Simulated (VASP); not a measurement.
# Core-hole spectrum of TiS

Aim: an X-ray absorption edge of TiS by the supercell core-hole method. The cell has space group P-6m2, a computed entry that need not be the common form of this compound. The start is a computed cell from the Materials Project.

Main program and level: VASP 6.6.1; LDA, no spin polarisation; plane waves and PAW (Ti_sv, Ti_sv, S), in the first sound run; inputs show where later runs differ.

## Step 1: Starting point

It takes space group P-6m2 (No. 187, hexagonal). Conventional cell: a = 3.267 Å, b = 3.267 Å, c = 3.217 Å, α = 90.00°, β = 90.00°, γ = 120.00°. Ti has 6 S at 2.48 Å nearest. Nearest to S lie 6 Ti at 2.48 Å. Farther neighbours and most contacts between anions are not listed.

Structure file:

```cif
data_structure
_symmetry_space_group_name_H-M 'P-6m2'
_symmetry_Int_Tables_number 187
_cell_length_a 3.2672
_cell_length_b 3.2672
_cell_length_c 3.2171
_cell_angle_alpha 90.000
_cell_angle_beta 90.000
_cell_angle_gamma 120.000
_cell_volume 29.74
loop_
_atom_site_label
_atom_site_type_symbol
_atom_site_symmetry_multiplicity
_atom_site_Wyckoff_symbol
_atom_site_fract_x
_atom_site_fract_y
_atom_site_fract_z
_atom_site_occupancy
Ti1 Ti 1 e 0.66667 0.33333 0.00000 1
S1 S 1 b 0.00000 0.00000 0.50000 1
```

## Step 2: Supercell without a hole

The cell without a hole gives, with ICORELEVEL = 1, the Kohn-Sham core levels of the initial state. It is a supercell, which puts a hole 5.7 Å from its nearest image.

The input, INCAR:

```
SYSTEM = TiS
PREC = Accurate
ENCUT = 400
EDIFF = 1E-05
NELM = 100
ISMEAR = 0
SIGMA = 0.05
LREAL = .FALSE.
ALGO = Normal
GGA = CA
NBANDS = 66
LASPH = .TRUE.
LWAVE = .FALSE.
LCHARG = .FALSE.
KPAR = 4
NCORE = 2
ICORELEVEL = 1
```

The input, POSCAR:

```
TiS
1.0
    4.9007561722      2.8294528953      0.0000000000
    0.0000000001     -5.6589057906      0.0000000000
    0.0000000000      0.0000000000     -6.4341242200
Ti Ti S
1 5 6
Direct
    0.6666666667      0.6666666667      0.5000000000
    0.6666666667      0.6666666667      0.0000000000
    0.3333333334      0.0000000000      0.5000000000
    0.3333333334      0.0000000000      0.0000000000
    0.0000000000      0.3333333334      0.5000000000
    0.0000000000      0.3333333334      0.0000000000
    0.3333333333      0.6666666667      0.2500000000
    0.3333333333      0.6666666667      0.7500000000
    0.0000000000      0.0000000000      0.2500000000
    0.0000000000      0.0000000000      0.7500000000
    0.6666666667      0.3333333333      0.2500000000
    0.6666666667      0.3333333333      0.7500000000
```

The input, KPOINTS:

```
Automatic mesh
0
Gamma
4 4 3
0 0 0
```

Potentials, in the order of the species: Ti_sv, Ti_sv and S (PBE family, release 64).

Run with:

```
> mpirun -np 8 vasp_std
```

What it wrote:

```text
[banner, memory and clock lines left out]
running    8 mpi-ranks, on    1 nodes
 distrk:  each k-point on    2 cores,    4 groups
 distr:  one band on    2 cores,    1 groups

 POSCAR found type information on POSCAR TiTiS
 POSCAR found :  3 types and      12 ions
|                                                                             |
|               ----> ADVICE to this user running VASP <----                  |
|                                                                             |
|     You enforced a specific xc type in the INCAR file but a different       |
|     [... a line on the potential file left out ...]
|     I HOPE YOU KNOW WHAT YOU ARE DOING!                                     |
|                                                                             |

 LDA part: xc-table for (Slater(with rela. corr.)+CA(PZ))
 , standard interpolation
 POSCAR, INCAR and KPOINTS ok, starting setup
 FFT: planning ... GRIDC
 FFT: planning ... GRID_SOFT
 FFT: planning ... GRID
 WAVECAR not read
 entering main loop
       N       E                     dE             d eps       ncg     rms          rms(c)
DAV:   1     0.137614512219E+04    0.13761E+04   -0.43917E+04  1056   0.160E+03
DAV:   2     0.122889910704E+03   -0.12533E+04   -0.12167E+04  1056   0.529E+02
DAV:   3    -0.874750390938E+02   -0.21036E+03   -0.20493E+03  1506   0.190E+02
DAV:   4    -0.109424907312E+03   -0.21950E+02   -0.21787E+02  1536   0.576E+01
DAV:   5    -0.110887046369E+03   -0.14621E+01   -0.14597E+01  1656   0.131E+01    0.309E+01
DAV:   6    -0.998117087646E+02    0.11075E+02   -0.79894E+01  1420   0.469E+01    0.105E+01
DAV:   7    -0.997620236922E+02    0.49685E-01   -0.66452E+00  1472   0.118E+01    0.642E+00
DAV:   8    -0.997185543521E+02    0.43469E-01   -0.38883E-01  1402   0.275E+00    0.953E-01
DAV:   9    -0.997336097997E+02   -0.15055E-01   -0.14689E-01  1544   0.284E+00    0.108E+00
DAV:  10    -0.997206625623E+02    0.12947E-01   -0.72809E-02  1500   0.159E+00    0.490E-01
DAV:  11    -0.997222279514E+02   -0.15654E-02   -0.84069E-03  1488   0.652E-01    0.153E-01
DAV:  12    -0.997221292237E+02    0.98728E-04   -0.32066E-03  1512   0.517E-01    0.901E-02
DAV:  13    -0.997220761826E+02    0.53041E-04   -0.74691E-04  1568   0.228E-01    0.549E-02
DAV:  14    -0.997220531726E+02    0.23010E-04   -0.22273E-04  1456   0.150E-01    0.310E-02
DAV:  15    -0.997220533200E+02   -0.14739E-06   -0.64611E-05  1232   0.609E-02
   1 F= -.99722053E+02 E0= -.99720516E+02  d E =-.307407E-02
```

Wall time 28 s (8 MPI ranks of Intel Xeon Platinum 8175M at 2.50GHz (Skylake/Cascade Lake), shared host); peak memory 1.4 GiB; 2.9 min of CPU time.

Lines that name or quote the potential files are left out of all logs, and their timing lines are given in words.

OUTCAR, selected parts (step 2):

```text
ion  position               nearest neighbor table
   1  0.667  0.667  0.500-   9 2.48  10 2.48   7 2.48   8 2.48  11 2.48  12 2.48
   2  0.667  0.667  0.000-   9 2.48  10 2.48   7 2.48   8 2.48  11 2.48  12 2.48
   3  0.333  0.000  0.500-   7 2.48   8 2.48  11 2.48  12 2.48   9 2.48  10 2.48
   4  0.333  0.000  0.000-   7 2.48   8 2.48  11 2.48  12 2.48   9 2.48  10 2.48
   5  0.000  0.333  0.500-  11 2.48  12 2.48   7 2.48   8 2.48   9 2.48  10 2.48
   6  0.000  0.333  0.000-  11 2.48  12 2.48   7 2.48   8 2.48   9 2.48  10 2.48
   7  0.333  0.667  0.250-   3 2.48   4 2.48   5 2.48   6 2.48   1 2.48   2 2.48
   8  0.333  0.667  0.750-   3 2.48   4 2.48   5 2.48   6 2.48   1 2.48   2 2.48
   9  0.000  0.000  0.250-   1 2.48   2 2.48   3 2.48   4 2.48   5 2.48   6 2.48
  10  0.000  0.000  0.750-   1 2.48   2 2.48   3 2.48   4 2.48   5 2.48   6 2.48
  11  0.667  0.333  0.250-   5 2.48   6 2.48   3 2.48   4 2.48   1 2.48   2 2.48
  12  0.667  0.333  0.750-   5 2.48   6 2.48   3 2.48   4 2.48   1 2.48   2 2.48

  LATTYP: Found a hexagonal cell.
 ALAT       =     5.6589057905
 C/A-ratio  =     1.1369908703

 Subroutine GETGRP returns: Found 12 space group operations
 (whereof  4 operations were pure point group operations)

The static configuration has the point symmetry C_2v.
 The point group associated with its full space group is D_3h.

 Found      8 irreducible k-points:

   k-points           NKPTS =      8   k-points in BZ     NKDIM =      8   number of bands    NBANDS=     66

   dimension x,y,z NGX =    40 NGY =   40 NGZ =   42
   dimension x,y,z NGXF=    80 NGYF=   80 NGZF=   84

   ENCUT  =  400.0 eV  29.40 Ry    5.42 a.u.   9.23  9.23 10.49*2*pi/ulx,y,z

   NELECT =     108.0000    total number of electrons

 k-points in reciprocal lattice and weights: Automatic mesh
   0.00000000  0.00000000  0.00000000       0.021
   0.25000000  0.00000000  0.00000000       0.125
   0.50000000  0.00000000  0.00000000       0.062
   0.25000000  0.25000000  0.00000000       0.125
   0.00000000  0.00000000  0.33333333       0.042
   0.25000000  0.00000000  0.33333333       0.250
   0.50000000  0.00000000  0.33333333       0.125
   0.25000000  0.25000000  0.33333333       0.250

 the core state eigenenergies are
   1-  1s  -4853.9350  2s   -522.2468  2p   -429.5645
   2-  1s  -4853.9354  2s   -522.2470  2p   -429.5648
   3-  1s  -4853.9351  2s   -522.2468  2p   -429.5646
   4-  1s  -4853.9350  2s   -522.2469  2p   -429.5646
   5-  1s  -4853.9351  2s   -522.2468  2p   -429.5646
   6-  1s  -4853.9350  2s   -522.2469  2p   -429.5646
   7-  1s  -2390.7351  2s   -196.9216  2p   -141.6811
   8-  1s  -2390.7351  2s   -196.9216  2p   -141.6811
   9-  1s  -2390.7351  2s   -196.9216  2p   -141.6811
  10-  1s  -2390.7351  2s   -196.9216  2p   -141.6811
  11-  1s  -2390.7351  2s   -196.9216  2p   -141.6811
  12-  1s  -2390.7351  2s   -196.9216  2p   -141.6811

 E-fermi :   9.5276

 k-point     1 :       0.0000    0.0000    0.0000
  band No.  band energies     occupation
    ...
     49       7.4273      2.00000
     50       9.4323      1.99302
     51       9.4323      1.99302
     52       9.4890      1.72599
     53       9.4890      1.72598
     54       9.5699      0.23169
     55       9.5699      0.23169
     56      10.1279      0.00000
     57      10.1279      0.00000
     58      10.6663      0.00000
    ...

 k-point     2 :       0.2500    0.0000    0.0000
  band No.  band energies     occupation
    ...
     50       8.9675      2.00000
     51       9.0184      2.00000
     52       9.1471      2.00000
     53       9.1471      2.00000
     54       9.3228      2.00000
     55       9.7937      0.00000
     56       9.8447      0.00000
     57       9.8941      0.00000
     58      10.4617      0.00000
     59      10.7029      0.00000
    ...

 k-point     3 :       0.5000    0.0000    0.0000
  band No.  band energies     occupation
    ...
     50       8.3910      2.00000
     51       8.3911      2.00000
     52       8.7580      2.00000
     53       8.7580      2.00000
     54       8.9765      2.00000
     55      10.3448      0.00000
     56      10.3511      0.00000
     57      10.3511      0.00000
     58      10.6333      0.00000
     59      10.6334      0.00000
    ...

  Total       -8.9561579     -8.9561579    -10.9935849      0.0000000     -0.0000000      0.0000000
  in kB      -80.4168994    -80.4168994    -98.7108554      0.0000000     -0.0000000      0.0000000
  external PRESSURE =     -86.5148847 kB  Pullay stress =       0.0000000 kB

  energy-cutoff  :      400.00
  volume of cell :      178.44
      direct lattice vectors                 reciprocal lattice vectors
     4.900756172  2.829452895  0.000000000     0.204050143  0.000000000  0.000000000
     0.000000000 -5.658905791  0.000000000     0.102025072 -0.176712608  0.000000000
     0.000000000  0.000000000 -6.434124220     0.000000000  0.000000000 -0.155421308

 POSITION                                       TOTAL-FORCE (eV/Angst)
 -----------------------------------------------------------------------------------
      3.26717     -1.88630     -3.21706        -0.000000      0.000000     -0.000000
      3.26717     -1.88630      0.00000        -0.000000     -0.000000     -0.000000
      1.63359      0.94315     -3.21706        -0.000000      0.000000     -0.000000
      1.63359      0.94315      0.00000        -0.000000     -0.000000     -0.000000
      0.00000     -1.88630     -3.21706        -0.000000     -0.000000     -0.000000
      0.00000     -1.88630      0.00000        -0.000000      0.000000     -0.000000
      1.63359     -2.82945     -1.60853         0.000103      0.000059      0.000134
      1.63359     -2.82945     -4.82559         0.000103      0.000059     -0.000134
      0.00000      0.00000     -1.60853        -0.000103      0.000059      0.000134
      0.00000      0.00000     -4.82559        -0.000103      0.000059     -0.000134
      3.26717      0.00000     -1.60853         0.000000     -0.000118      0.000134
      3.26717      0.00000     -4.82559         0.000000     -0.000118     -0.000134
 -----------------------------------------------------------------------------------
    total drift:                                0.000001     -0.000000      0.000001

  FREE ENERGIE OF THE ION-ELECTRON SYSTEM (eV)
  ---------------------------------------------------
  free  energy   TOTEN  =       -99.7220533200 eV

  energy  without entropy=      -99.7189792465  energy(sigma->0) =      -99.72051628

[... 3 further parts left out ...]
```

This run has no spin polarisation, although Ti can carry a moment. The k-mesh is coarse for a metal. These are scalar-relativistic Kohn-Sham levels of the ground state, with no core hole, so they are not binding energies. The PAW data sets were made with PBE, though LDA sets exist; this is a small mismatch.

Numbers from this step:

| Property | Result |
| --- | --- |
| free energy (TOTEN) | -99.7221 eV |
| energy at zero smearing | -99.7205 eV |
| Fermi energy | 9.528 eV |
| pressure | -8.651 GPa |

The two shallowest core shells, for the first atom of each element alone. Core levels, by row:

| atom | shell | level below the Fermi level (eV) |
| --- | --- | --- |
| Ti1 | 2s | 531.8 |
| Ti1 | 2p | 439.1 |
| S7 | 2s | 206.4 |
| S7 | 2p | 151.2 |

[end of part 1 of 2]

[Lines on the potential files, build, host, timing and source positions are cut from VASP's logs without a mark.]

[Logs are printed without paths, hosts, clocks, repeated set-up lines and the standing remarks that a program may print on its own settings, such as how far it seeks lower states.]

[Hosts, paths, dates, database ids (printed as entryN), source tags and the programs' standing remarks are cut or masked in the printed files.]
